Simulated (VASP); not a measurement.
# TiPd (P4/mmm) in VASP: further runs, part 2 of 2

VASP 6.6.1.

### Step 4. Single point, r2SCAN (strain +0.000 along x and y, +0.030 along z)

POSCAR

```
TiPd
1.0
    3.1800000000      0.0000000000      0.0000000000
    0.0000000000      3.1800000000      0.0000000000
    0.0000000000      0.0000000000      3.2754000000
Ti Pd
1 1
Direct
    0.5000000000      0.5000000000      0.5000000000
    0.0000000000      0.0000000000      0.0000000000
```

INCAR.step1

```
SYSTEM = TiPd
PREC     = Accurate       ! precision mode
ENCUT    = 520            ! plane-wave cutoff, eV
ISMEAR   = 0              ! smearing method
SIGMA    = 0.15           ! smearing width, eV
LREAL    = .FALSE.        ! projectors in reciprocal space
LASPH    = .TRUE.         ! aspherical terms in the spheres
NELM     = 80             ! most SCF steps
NBANDS   = 18             ! bands
GGA      = PE             ! functional
ALGO     = Normal         ! electronic algorithm
EDIFF    = 1E-4           ! SCF threshold, eV
LWAVE    = .TRUE.         ! write WAVECAR
LCHARG   = .FALSE.        ! write CHGCAR
```

INCAR.step2

```
SYSTEM = TiPd
PREC     = Accurate       ! precision mode
ENCUT    = 520            ! plane-wave cutoff, eV
EDIFF    = 1E-7           ! SCF threshold, eV
ISMEAR   = 0              ! smearing method
SIGMA    = 0.15           ! smearing width, eV
LREAL    = .FALSE.        ! projectors in reciprocal space
LASPH    = .TRUE.         ! aspherical terms in the spheres
NELM     = 80             ! most SCF steps
ALGO     = Normal         ! electronic algorithm
ISIF     = 2              ! what is computed and relaxed
LWAVE    = .FALSE.        ! write WAVECAR
LCHARG   = .FALSE.        ! write CHGCAR
METAGGA  = R2SCAN         ! meta-GGA
LMIXTAU  = .TRUE.       
NBANDS   = 18             ! bands
ISTART   = 1
```

KPOINTS

```
Automatic mesh
0
G
  16 16 16
  0 0 0
```

Potentials or basis: VASP PAW PBE potentials, release 64 (Ti_sv, Pd).

Started as:

```console
$ cat potpaw_PBE.64/Ti_sv/POTCAR potpaw_PBE.64/Pd/POTCAR > POTCAR
$ cp INCAR.step1 INCAR
$ mpirun -np 1 vasp_std > vasp.out
$ cp INCAR.step2 INCAR
$ mpirun -np 1 vasp_std > vasp.out
```

OUTCAR:

```text
SYSTEM = TiPd
   PREC = Accurate
   ENCUT = 520
   EDIFF = 1E-7
   ISMEAR = 0
   LREAL = .FALSE.
   LASPH = .TRUE.
   NELM = 80
   ISIF = 2
   METAGGA = R2SCAN
   ISTART = 1

 ion  position               nearest neighbor table
   1  0.500  0.500  0.500-   2 2.78   2 2.78   2 2.78   2 2.78   2 2.78   2 2.78   2 2.78   2 2.78

   2  0.000  0.000  0.000-   1 2.78   1 2.78   1 2.78   1 2.78   1 2.78   1 2.78   1 2.78   1 2.78

  LATTYP: Found a simple tetragonal cell.
 ALAT       =     3.1800000000
 C/A-ratio  =     1.0300000000

  Lattice vectors:

 A1 = (   3.1800000000,   0.0000000000,   0.0000000000)
[... 674 lines left out ...]
      5       4.3751      2.00000
      6       5.0617      2.00000
[... 10 lines left out ...]
     17      21.6222      0.00000
     18      22.4977      0.00000

 [... further k-points ...]
[... 5 lines left out ...]
  --------------------------------------------------------------------------------------
  -------------------------------------------------------------------------------------
  Total       -1.5483127     -1.5483127     -1.4694332      0.0000000      0.0000000      0.0000000
  in kB      -74.8946292    -74.8946292    -71.0790867      0.0000000      0.0000000      0.0000000
  external PRESSURE =     -73.6227817 kB  Pullay stress =       0.0000000 kB

 VOLUME and BASIS-vectors are now :
 -----------------------------------------------------------------------------
  energy-cutoff  :      520.00
  volume of cell :       33.12
      direct lattice vectors                 reciprocal lattice vectors
     3.180000000  0.000000000  0.000000000     0.314465409  0.000000000  0.000000000
     0.000000000  3.180000000  0.000000000     0.000000000  0.314465409  0.000000000
     0.000000000  0.000000000  3.275400000     0.000000000  0.000000000  0.305306222

 POSITION                                       TOTAL-FORCE (eV/Angst)
 -----------------------------------------------------------------------------------
      1.59000      1.59000      1.63770         0.000000      0.000000      0.000000
      0.00000      0.00000      0.00000         0.000000      0.000000      0.000000
 -----------------------------------------------------------------------------------
    total drift:                                0.000000      0.000000     -0.000000

  FREE ENERGIE OF THE ION-ELECTRON SYSTEM (eV)
  ---------------------------------------------------
  free  energy   TOTEN  =       -36.8227473139 eV

  energy  without entropy=      -36.7882545362  energy(sigma->0) =      -36.80550093
```

Wall time 10 min (1 thread of Oxide Virtual Turin-like, shared host); peak memory 0.32 GiB.

Results:

* Free energy: -36.8227 eV
* Pressure: -7.4 GPa
* Band gap on the k mesh: zero (band 11 reaches 9.73 eV, above the bottom of band 12 at 7.57 eV)

Stress tensor (GPa, compression positive):
```
-7.49  0.00  0.00
 0.00 -7.49  0.00
 0.00  0.00 -7.11
```

Levels at points of the mesh, in eV from the Fermi level:
```
           k point  band 9  band 10  band 11  band 12  band 13  band 14
(0.00, 0.00, 0.00)   -3.12    -2.98     0.39     0.58     2.07     2.07
(0.50, 0.00, 0.00)   -3.38    -2.73    -0.73    -0.54     0.22     0.44
(0.50, 0.50, 0.00)   -1.95    -0.62     0.48     0.48     1.08     2.08
(0.00, 0.00, 0.50)   -3.35    -2.66    -0.92    -0.82     0.46     0.46
(0.50, 0.00, 0.50)   -2.07    -0.83     0.26     0.27     0.82     2.08
(0.50, 0.50, 0.50)   -1.91    -1.77    -1.68    -1.68     2.30     2.42
```

Caveat: the cell differs from its parent crystal (strain +0.000 along x and y, +0.030 along z); the PAW data sets were made with another functional, which shifts forces and pressure a little.

### Step 5. Single point, r2SCAN (strain +0.015 along x and y, +0.000 along z)

POSCAR

```
TiPd
1.0
    3.2277000000      0.0000000000      0.0000000000
    0.0000000000      3.2277000000      0.0000000000
    0.0000000000      0.0000000000      3.1800000000
Ti Pd
1 1
Direct
    0.5000000000      0.5000000000      0.5000000000
    0.0000000000      0.0000000000      0.0000000000
```

INCAR.step1

```
  PREC = Accurate
  ENCUT = 520
  ISMEAR = 0
  SIGMA = 0.15
  LREAL = False
  LASPH = True
  NELM = 60
  NBANDS = 18
  GGA = PE
  ALGO = Normal
  EDIFF = 1E-4
  LWAVE = True
  LCHARG = False
```

INCAR.step2

```
  PREC = Accurate
  ENCUT = 520
  EDIFF = 1E-6
  ISMEAR = 0
  SIGMA = 0.15
  LREAL = False
  LASPH = True
  NELM = 60
  ALGO = Normal
  ISIF = 2
  LWAVE = False
  LCHARG = False
  METAGGA = R2SCAN
  LMIXTAU = True
  NBANDS = 18
  ISTART = 1
```

KPOINTS

```
Automatic mesh
0
Gamma
  16 16 16
```

Potentials or basis: VASP PAW PBE potentials, release 64 (Ti_sv, Pd).

Started as:

```console
$ cat potpaw_PBE.64/Ti_sv/POTCAR potpaw_PBE.64/Pd/POTCAR > POTCAR
$ cp INCAR.step1 INCAR
$ mpirun -np 1 vasp_std > vasp.out
$ cp INCAR.step2 INCAR
$ mpirun -np 1 vasp_std > vasp.out
```

OUTCAR:

```text
PREC = Accurate
   ENCUT = 520
   EDIFF = 1E-6
   ISMEAR = 0
   LREAL = False
   LASPH = True
   NELM = 60
   ISIF = 2
   METAGGA = R2SCAN
   ISTART = 1

 ion  position               nearest neighbor table
   1  0.500  0.500  0.500-   2 2.78   2 2.78   2 2.78   2 2.78   2 2.78   2 2.78   2 2.78   2 2.78

   2  0.000  0.000  0.000-   1 2.78   1 2.78   1 2.78   1 2.78   1 2.78   1 2.78   1 2.78   1 2.78

  LATTYP: Found a simple tetragonal cell.
 ALAT       =     3.2277000000
 C/A-ratio  =     0.9852216749

  Lattice vectors:

 A1 = (   3.2277000000,   0.0000000000,   0.0000000000)
 A2 = (   0.0000000000,   3.2277000000,   0.0000000000)
 A3 = (   0.0000000000,   0.0000000000,   3.1800000000)

Analysis of symmetry for initial positions (statically):
=====================================================================
 Subroutine PRICEL returns:
 Original cell was already a primitive cell.

 Routine SETGRP: Setting up the symmetry group for a
 simple tetragonal supercell.

 Subroutine GETGRP returns: Found 16 space group operations
 (whereof 16 operations were pure point group operations)
 out of a pool of 16 trial point group operations.

The static configuration has the point symmetry D_4h.

Analysis of symmetry for dynamics (positions and initial velocities):
=====================================================================
 Subroutine PRICEL returns:
 Original cell was already a primitive cell.

 Routine SETGRP: Setting up the symmetry group for a
 simple tetragonal supercell.

 Subroutine GETGRP returns: Found 16 space group operations
 (whereof 16 operations were pure point group operations)
 out of a pool of 16 trial point group operations.

The dynamic configuration has the point symmetry D_4h.

 Subroutine INISYM returns: Found 16 space group operations
 (whereof 16 operations are pure point group operations),
[... 105 lines left out ...]
   TEBEG  =    0.0;   TEEND  =   0.0 temperature during run
   PSTRESS=    0.0 pullay stress
   NELECT =      22.0000    total number of electrons
   NUPDOWN=      -1.0000    fix difference up-down
   EMIN   =  10.00;   EMAX   =-10.00  energy-range for DOS
   EFERMI =   0.00;   METHOD = LEGACY
   ISMEAR =     0;   SIGMA  =   0.15  broadening in eV -4-tet -1-fermi 0-gaus
   EFERMI_NEDOS =   21; number of points for ismear=-14 and -15
   IALGO  =     38    algorithm
   IMIX   =      4    mixing-type and parameters
     AMIX     =   0.40;   BMIX     =  1.00
     AMIX_MAG =   1.60;   BMIX_MAG =  1.00
  volume/ion in A,a.u.               =      16.56       111.78
  Fermi-wavevector in a.u.,A,eV,Ry     =   1.428273  2.699045 27.755394  2.039964
  Thomas-Fermi vector in A             =   2.548353
   LORBIT       =      0    0 simple, 1 ext, 2 COOP (PROOUT), +10 PAW based schemes
   METAGGA = R2SCAN    functional components
   LHFCALC =     F    Hartree Fock is set to
   AEXX    =    0.0000 exact exchange contribution
   IVDW    =     0    specifies the selected vdW correction
   LEPSILON=     F    determine dielectric tensor
   LRPA    =     F    only Hartree local field effects (RPA)
 non-spin polarized calculation
 Gauss-broadening in eV      SIGMA  =   0.15
  energy-cutoff  :      520.00
  volume of cell :       33.13
 maximum number of plane-waves:       914
   NGX = 13   NGY = 13   NGZ = 11

 number of electron      21.9999990 magnetization

 Free energy of the ion-electron system (eV)
  ---------------------------------------------------
  ext. energy  EPLUGINS =         0.00000000
  ---------------------------------------------------
  free energy    TOTEN  =       -36.82189800 eV

  energy without entropy =      -36.78853845  energy(sigma->0) =      -36.80521822

 E-fermi :   9.2453     XC(G=0): -13.1286

 val. band max:        9.2442012748   @ k =   0.3125   0.2500   0.3750
 cond. band min:       9.2486090701   @ k =   0.0625   0.0000   0.2500
 fundamental gap:      0.0044077953
 Fermi energy:         9.2452855803

 k-point     1 :       0.0000    0.0000    0.0000
  band No.  band energies     occupation
      1     -50.8430      2.00000
      2     -25.9545      2.00000
      3     -25.9545      2.00000
      4     -25.9321      2.00000
      5       1.6898      2.00000
      6       4.0686      2.00000
[... 481 lines left out ...]
      5       4.2980      2.00000
      6       5.0269      2.00000
[... 10 lines left out ...]
     17      21.2024      0.00000
     18      22.1077      0.00000

 [... further k-points ...]
[... 5 lines left out ...]
  --------------------------------------------------------------------------------------
  -------------------------------------------------------------------------------------
  Total       -1.4916442     -1.4916442     -1.5661072      0.0000000     -0.0000000      0.0000000
  in kB      -72.1377174    -72.1377174    -75.7388363      0.0000000     -0.0000000      0.0000000
  external PRESSURE =     -73.3380904 kB  Pullay stress =       0.0000000 kB

 VOLUME and BASIS-vectors are now :
 -----------------------------------------------------------------------------
  energy-cutoff  :      520.00
  volume of cell :       33.13
      direct lattice vectors                 reciprocal lattice vectors
     3.227700000  0.000000000  0.000000000     0.309818137  0.000000000  0.000000000
     0.000000000  3.227700000  0.000000000     0.000000000  0.309818137  0.000000000
     0.000000000  0.000000000  3.180000000     0.000000000  0.000000000  0.314465409

 POSITION                                       TOTAL-FORCE (eV/Angst)
 -----------------------------------------------------------------------------------
      1.61385      1.61385      1.59000         0.000000      0.000000      0.000000
      0.00000      0.00000      0.00000         0.000000      0.000000      0.000000
 -----------------------------------------------------------------------------------
    total drift:                                0.000000      0.000000     -0.000000

  FREE ENERGIE OF THE ION-ELECTRON SYSTEM (eV)
  ---------------------------------------------------
  free  energy   TOTEN  =       -36.8218979979 eV

  energy  without entropy=      -36.7885384451  energy(sigma->0) =      -36.80521822
```

OUTCAR.step1:

```text
PREC = Accurate
   ENCUT = 520
   ISMEAR = 0
   LREAL = False
   LASPH = True
[... 727 lines left out ...]
      1.61385      1.61385      1.59000         0.000000      0.000000      0.000000
      0.00000      0.00000      0.00000         0.000000      0.000000      0.000000
 -----------------------------------------------------------------------------------
    total drift:                                0.000000      0.000000     -0.000000

  FREE ENERGIE OF THE ION-ELECTRON SYSTEM (eV)
  ---------------------------------------------------
  free  energy   TOTEN  =       -13.9803677538 eV

  energy  without entropy=      -13.9427093699  energy(sigma->0) =      -13.96153856
```

Wall time 17 min (1 thread of Oxide Virtual Turin-like, shared host); peak memory 0.32 GiB.

What came out:

* Free energy: -36.8219 eV
* Pressure: -7.3 GPa
* Band gap on the k mesh: zero (band 11 reaches 9.70 eV, above the bottom of band 12 at 7.57 eV)

Caveat: the cell differs from its parent crystal (strain +0.015 along x and y, +0.000 along z); the PAW data sets were made with another functional, which shifts forces and pressure a little.

### Step 6. Single point, r2SCAN (strain +0.030 along x and y, -0.015 along z)

POSCAR

```
TiPd
1.0
    3.2754000000      0.0000000000      0.0000000000
    0.0000000000      3.2754000000      0.0000000000
    0.0000000000      0.0000000000      3.1323000000
Ti Pd
1 1
Direct
    0.5000000000      0.5000000000      0.5000000000
    0.0000000000      0.0000000000      0.0000000000
```

INCAR.step1

```
PREC = Accurate ; ENCUT = 520
ISMEAR = 0 ; SIGMA = 0.15
LREAL = False ; LASPH = True
NELM = 100 ; NBANDS = 18
GGA = PE ; ALGO = Normal
EDIFF = 1E-4 ; LWAVE = True
LCHARG = False
```

INCAR.step2

```
PREC = Accurate ; ENCUT = 520
EDIFF = 1E-6 ; ISMEAR = 0
SIGMA = 0.15 ; LREAL = False
LASPH = True ; NELM = 100
ALGO = Normal ; ISIF = 2
LWAVE = False ; LCHARG = False
METAGGA = R2SCAN ; LMIXTAU = True
NBANDS = 18 ; ISTART = 1
```

KPOINTS

```
regular mesh
0
Gamma
  16 16 16
```

Potentials or basis: VASP PAW PBE potentials, release 64 (Ti_sv, Pd).

Started as:

```console
$ cat potpaw_PBE.64/Ti_sv/POTCAR potpaw_PBE.64/Pd/POTCAR > POTCAR
$ cp INCAR.step1 INCAR
$ mpirun -np 1 vasp_std > vasp.out
$ cp INCAR.step2 INCAR
$ mpirun -np 1 vasp_std > vasp.out
```

It took 17 min on 1 thread of Oxide Virtual Turin-like, shared host; peak memory 0.33 GiB.

It converged, with:

```yaml
Free_energy: -36.8005 eV
Pressure: -9.3 GPa
Band_gap_on_the_k_mesh: zero (band 11 reaches 9.49 eV, above the bottom of band 12 at 7.48 eV)
```

Stress tensor (GPa, compression positive):
```
-8.91  0.00  0.00
 0.00 -8.91  0.00
 0.00  0.00 -9.94
```

Levels at points of the mesh, in eV from the Fermi level:
| k point | band 9 | band 10 | band 11 | band 12 | band 13 | band 14 |
| --- | --- | --- | --- | --- | --- | --- |
| (0.00, 0.00, 0.00) | -2.95 | -2.95 | 0.32 | 0.62 | 2.01 | 2.06 |
| (0.50, 0.00, 0.00) | -3.21 | -2.63 | -0.86 | -0.78 | 0.27 | 0.62 |
| (0.50, 0.50, 0.00) | -2.09 | -0.99 | 0.13 | 0.13 | 0.64 | 2.08 |
| (0.00, 0.00, 0.50) | -3.37 | -2.73 | -0.63 | -0.30 | 0.25 | 0.25 |
| (0.50, 0.00, 0.50) | -1.97 | -0.62 | 0.43 | 0.47 | 1.01 | 2.01 |
| (0.50, 0.50, 0.50) | -1.87 | -1.71 | -1.71 | -1.58 | 2.23 | 2.40 |

Caveat: the cell differs from its parent crystal (strain +0.030 along x and y, -0.015 along z); the PAW data sets were made with another functional, which shifts forces and pressure a little.

### Step 7. Summary

```tsv
cell	gap on the mesh (eV)	pressure (GPa)
a = 3.228, b = 3.228, c = 3.132 Å, 2 atoms	none	-5.3
a = 3.275, b = 3.275, c = 3.085 Å, 2 atoms	none	-7.4
a = 3.180, b = 3.180, c = 3.275 Å, 2 atoms	none	-7.4
a = 3.228, b = 3.228, c = 3.180 Å, 2 atoms	none	-7.3
a = 3.275, b = 3.275, c = 3.132 Å, 2 atoms	none	-9.3
```

Alike in all rows: task single point; level r2SCAN; potentials or basis VASP PAW PBE potentials, release 64 (Ti_sv, Pd); no spin polarisation; k mesh 16 × 16 × 16; cutoff (eV) 520; smearing gaussian 0.15 eV.

Caveats: the PAW data sets were made with another functional, which shifts forces and pressure a little.

Total energies depend on the potentials used, so only differences within one code and one set of settings carry meaning.
